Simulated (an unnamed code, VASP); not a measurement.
# Cross-check of NaCoO2 between VASP and the unnamed code

Aim: how closely do two programs agree when they are given the same cell, functional and k mesh? The two relaxations start from unlike cells of this crystal (the structure described is the unnamed code's start), so only their ends are compared.

Method: plane waves, with VASP 6.6.1 beside it; LDA, in the unnamed code.

## Step 1: Starting point

Symmetry: R-3m, No. 166, trigonal system. Conventional cell: a = 2.843 Å, b = 2.843 Å, c = 15.013 Å, α = 90.00°, β = 90.00°, γ = 120.00°. Nearest to Na lie 6 O at 2.27 Å. Nearest to Co lie 6 O at 1.89 Å. Nearest to O lie 3 Co at 1.89 Å and 3 Na at 2.27 Å. Farther neighbours and most contacts between anions are not listed.

Structure file:

```xyz
4
Lattice="1.4216 0.8208 5.0042 -1.4216 0.8208 5.0042 0.0000 -1.6415 5.0042" Properties=species:S:1:pos:R:3 pbc="T T T"
Na    0.0000    0.0000    0.0000
Co    0.0000    0.0000    7.5063
O     0.0000    0.0000    3.4403
O     0.0000    0.0000   11.5724
```

## Step 2: VASP: relaxation of cell and atoms, LDA

The relaxed volume is the usual yardstick between codes: in a stiff, nearly cubic crystal its relative difference is about their pressure difference at one cell divided by the bulk modulus.

Lines of VASP's logs that name or quote its potential files are left out.

The input, INCAR:

```
SYSTEM = NaCoO2
PREC = Accurate
ENCUT = 600
EDIFF = 1E-07
NELM = 120
ISMEAR = 0
SIGMA = 0.02
LREAL = .FALSE.
ALGO = Normal
GGA = PW92
NBANDS = 20
LASPH = .TRUE.
LORBIT = 11
LWAVE = .FALSE.
LCHARG = .FALSE.
ISIF = 3
IBRION = 2
NSW = 80
EDIFFG = -0.005
GGA_COMPAT = .FALSE.
NELMIN = 4
EFERMI = MIDGAP
KPAR = 2
```

The input, POSCAR:

```
NaCoO2
1.0
    1.4287387159      0.8248822982      5.0241828456
   -1.4287387159      0.8248822982      5.0241828456
    0.0000000000     -1.6497656055      5.0241828462
Na Co O
1 1 2
Direct
    0.0000000000      0.0000000000      0.0000000000
    0.5000000000      0.5000000000      0.5000000000
    0.2296140493      0.2296140493      0.2296140493
    0.7703859507      0.7703859507      0.7703859507
```

The input, KPOINTS:

```
Automatic mesh
0
Gamma
6 6 6
0 0 0
```

The projector-augmented-wave data sets are Na_pv, Co and O (LDA family, release 64).

Run with:

```console
$ mpirun -np 2 vasp_std
```

Numbers of over 12 decimals in the logs are rounded to 6 here.

What it wrote:

```text
[banner, memory and clock lines left out]
running    2 mpi-ranks, on    1 nodes
 distrk:  each k-point on    1 cores,    2 groups
 distr:  one band on    1 cores,    1 groups

 POSCAR found type information on POSCAR NaCoO
 POSCAR found :  3 types and       4 ions
|                                                                             |
|               ----> ADVICE to this user running VASP <----                  |
|                                                                             |
|     You enforced a specific xc type in the INCAR file but a different       |
|     [... a line on the potential file left out ...]
|     I HOPE YOU KNOW WHAT YOU ARE DOING!                                     |
|                                                                             |

 LDA part: xc-table for (Slater(with rela. corr.)+PW92), standard interpolation
 POSCAR, INCAR and KPOINTS ok, starting setup
 FFT: planning ... GRIDC
 FFT: planning ... GRID_SOFT
 FFT: planning ... GRID
 WAVECAR not read
 entering main loop
       N       E                     dE             d eps       ncg     rms          rms(c)
DAV:   1     0.279628601109E+03    0.27963E+03   -0.15590E+04  1296   0.203E+03
DAV:   2    -0.389628558975E+01   -0.28352E+03   -0.26771E+03  1320   0.455E+02
DAV:   3    -0.321457143126E+02   -0.28249E+02   -0.27752E+02  1448   0.150E+02
DAV:   4    -0.328442711473E+02   -0.69856E+00   -0.69702E+00  1456   0.248E+01
DAV:   5    -0.328584396572E+02   -0.14169E-01   -0.14168E-01  1572   0.354E+00    0.233E+01
DAV:   6    -0.329171590049E+02   -0.58719E-01   -0.11405E+02  1772   0.110E+02    0.276E+01
DAV:   7    -0.270545984223E+02    0.58626E+01   -0.34204E+01  1520   0.119E+02    0.745E+00
DAV:   8    -0.267792803988E+02    0.27532E+00   -0.34661E+00  1792   0.205E+01    0.169E+00
DAV:   9    -0.267708827198E+02    0.83977E-02   -0.13455E-01  1472   0.328E+00    0.736E-01
DAV:  10    -0.267684956200E+02    0.23871E-02   -0.72358E-03  1864   0.115E+00    0.979E-02
DAV:  11    -0.267685413800E+02   -0.45760E-04   -0.68590E-04  1896   0.248E-01    0.538E-02
DAV:  12    -0.267685242428E+02    0.17137E-04   -0.18586E-04  1956   0.199E-01    0.196E-02
DAV:  13    -0.267685226558E+02    0.15869E-05   -0.36090E-05  1660   0.891E-02    0.725E-03
DAV:  14    -0.267685217911E+02    0.86477E-06   -0.61841E-06  1724   0.384E-02    0.223E-03
DAV:  15    -0.267685217876E+02    0.34838E-08   -0.37610E-07  1116   0.818E-03
   1 F= -.26768522E+02 E0= -.26768522E+02  d E =-.267685E+02
[...]
2 F= -.26768526E+02 E0= -.26768526E+02  d E =-.378227E-05
[...]
3 F= -.26768526E+02 E0= -.26768526E+02  d E =-.420999E-05
 curvature:  -0.36 expect dE=-0.127E-05 dE for cont linesearch -0.179E-09
 trial: gam= 0.25712 g(F)=  0.261E-05 g(S)=  0.931E-06 ort = 0.818E-07 (trialstep = 0.940E+00)
 search vector abs. value=  0.447E-05
 bond charge predicted
       N       E                     dE             d eps       ncg     rms          rms(c)
DAV:   1    -0.267685268600E+02   -0.85891E-06   -0.10083E-03  1280   0.231E-01    0.979E-03
DAV:   2    -0.267685281063E+02   -0.12463E-05   -0.28380E-05  1468   0.610E-02    0.825E-03
DAV:   3    -0.267685278383E+02    0.26804E-06   -0.33760E-06  1632   0.293E-02    0.513E-03
DAV:   4    -0.267685276030E+02    0.23529E-06   -0.10305E-06  1280   0.151E-02    0.276E-03
DAV:   5    -0.267685275837E+02    0.19350E-07   -0.30780E-07  1140   0.559E-03
   4 F= -.26768528E+02 E0= -.26768528E+02  d E =-.158610E-05
 trial-energy change:   -0.000002  1 .order   -0.000002   -0.000003    0.000000
 step:   0.8688(harm=  0.8688)  dis= 0.00027  next Energy=   -26.768528 (dE=-0.155E-05)
 reached required accuracy - stopping structural energy minimisation
```

Parts of OUTCAR (step 2):

```text
ion  position               nearest neighbor table
   1  0.000  0.000  0.000-   4 2.27   4 2.27   3 2.27   3 2.27   4 2.27   3 2.27
   2  0.500  0.500  0.500-   3 1.90   3 1.90   4 1.90   4 1.90   3 1.90   4 1.90
   3  0.230  0.230  0.230-   2 1.90   2 1.90   2 1.90   1 2.27   1 2.27   1 2.27
   4  0.770  0.770  0.770-   2 1.90   2 1.90   2 1.90   1 2.27   1 2.27   1 2.27

  LATTYP: Found a trigonal (rhomboedric) cell.
 ALAT       =     5.2881129328
 COS(alpha) =     0.8540062783

 Subroutine GETGRP returns: Found 12 space group operations
 (whereof 12 operations were pure point group operations)

The static configuration has the point symmetry D_3d.

 Found     32 irreducible k-points:

   k-points           NKPTS =     32   k-points in BZ     NKDIM =     32   number of bands    NBANDS=     20

   dimension x,y,z NGX =    42 NGY =   42 NGZ =   42
   dimension x,y,z NGXF=    84 NGYF=   84 NGZF=   84

   ENCUT  =  600.0 eV  44.10 Ry    6.64 a.u.  10.56 10.56 10.56*2*pi/ulx,y,z

   NELECT =      28.0000    total number of electrons

 k-points in reciprocal lattice and weights: Automatic mesh
   0.00000000  0.00000000  0.00000000       0.005
   0.16666667  0.00000000  0.00000000       0.028
   0.33333333 -0.00000000  0.00000000       0.028
   0.50000000  0.00000000  0.00000000       0.014
   0.16666667  0.16666667  0.00000000       0.028
   0.33333333  0.16666667  0.00000000       0.056
   0.50000000  0.16666667  0.00000000       0.056
  -0.33333333  0.16666667 -0.00000000       0.056
  -0.16666667  0.16666667  0.00000000       0.028
[...]
-0.33333333  0.50000000  0.33333333       0.028
   0.50000000  0.50000000  0.50000000       0.005

 average (electrostatic) potential at core
       1 -41.2381       2 -82.2118       3 -70.5711       4 -70.5711

 E-fermi :   6.7065

 k-point     1 :       0.0000    0.0000    0.0000
  band No.  band energies     occupation
    ...
     10       3.8036      2.00000
     11       3.8036      2.00000
     12       4.8862      2.00000
     13       4.8862      2.00000
     14       6.0320      2.00000
     15       8.2161      0.00000
     16       8.2161      0.00000
     17      10.2309      0.00000
     18      14.2639      0.00000
     19      16.5754      0.00000
    ...

 k-point     2 :       0.1667    0.0000    0.0000
  band No.  band energies     occupation
    ...
     10       3.0681      2.00000
     11       3.7842      2.00000
     12       5.2153      2.00000
     13       5.4694      2.00000
     14       6.0921      2.00000
     15       7.5618      0.00000
     16       8.0505      0.00000
     17      11.2988      0.00000
     18      15.1977      0.00000
     19      17.1203      0.00000
    ...

 k-point     3 :       0.3333   -0.0000    0.0000
  band No.  band energies     occupation
    ...
     10       2.3798      2.00000
     11       3.1741      2.00000
     12       5.2299      2.00000
     13       5.6333      2.00000
     14       5.9738      2.00000
     15       7.3204      0.00000
     16       8.0146      0.00000
     17      13.2818      0.00000
     18      15.5736      0.00000
     19      17.9504      0.00000
    ...

  Total       -0.0022787     -0.0022787     -0.0051833      0.0000000      0.0000000     -0.0000000
  in kB       -0.1028108     -0.1028108     -0.2338581      0.0000000      0.0000000     -0.0000000
  external PRESSURE =      -0.1464932 kB  Pullay stress =       0.0000000 kB

  energy-cutoff  :      600.00
  volume of cell :       35.51
      direct lattice vectors                 reciprocal lattice vectors
     1.428577637  0.824789299  5.023051680     0.349998479  0.202071728  0.066360735
    -1.428577637  0.824789299  5.023051680    -0.349998479  0.202071728  0.066360735
    -0.000000000 -1.649579608  5.023051681     0.000000000 -0.404143455  0.066360694

 POSITION                                       TOTAL-FORCE (eV/Angst)
 -----------------------------------------------------------------------------------
     -0.00000     -0.00000     15.06916         0.000000     -0.000000      0.000000
     -0.00000     -0.00000      7.53458        -0.000000      0.000000     -0.000000
     -0.00000     -0.00000      3.46055         0.000000      0.000000     -0.000788
     -0.00000     -0.00000     11.60860        -0.000000     -0.000000      0.000788
 -----------------------------------------------------------------------------------
    total drift:                               -0.000000      0.000000     -0.000000

  FREE ENERGIE OF THE ION-ELECTRON SYSTEM (eV)
  ---------------------------------------------------
  free  energy   TOTEN  =       -26.7685275837 eV

  energy  without entropy=      -26.7685275837  energy(sigma->0) =      -26.76852758

 reached required accuracy - stopping structural energy minimisation

 total charge
# of ion       s       p       d       tot
------------------------------------------
    1        0.080   6.022   0.000   6.102
    2        0.445   0.693   7.375   8.514
    3        1.542   3.456   0.000   4.998
    4        1.542   3.456   0.000   4.998
--------------------------------------------------
tot          3.610  13.627   7.375  24.612

[... 3 further parts left out ...]
```

This run has no spin polarisation, so a moment on Co, if there is one, isn't seen.

[end of part 1 of 2]

[Lines on the potential files, build, host, timing and source positions are cut from VASP's logs without a mark.]

[Logs are printed without paths, hosts, clocks, repeated set-up lines and the standing remarks that a program may print on its own settings, such as how far it seeks lower states.]

[Hosts, paths, dates, database ids (printed as entryN), source tags and the programs' standing remarks are cut or masked in the printed files.]

[VASP runs that did not converge can be left out without a line of their own.]
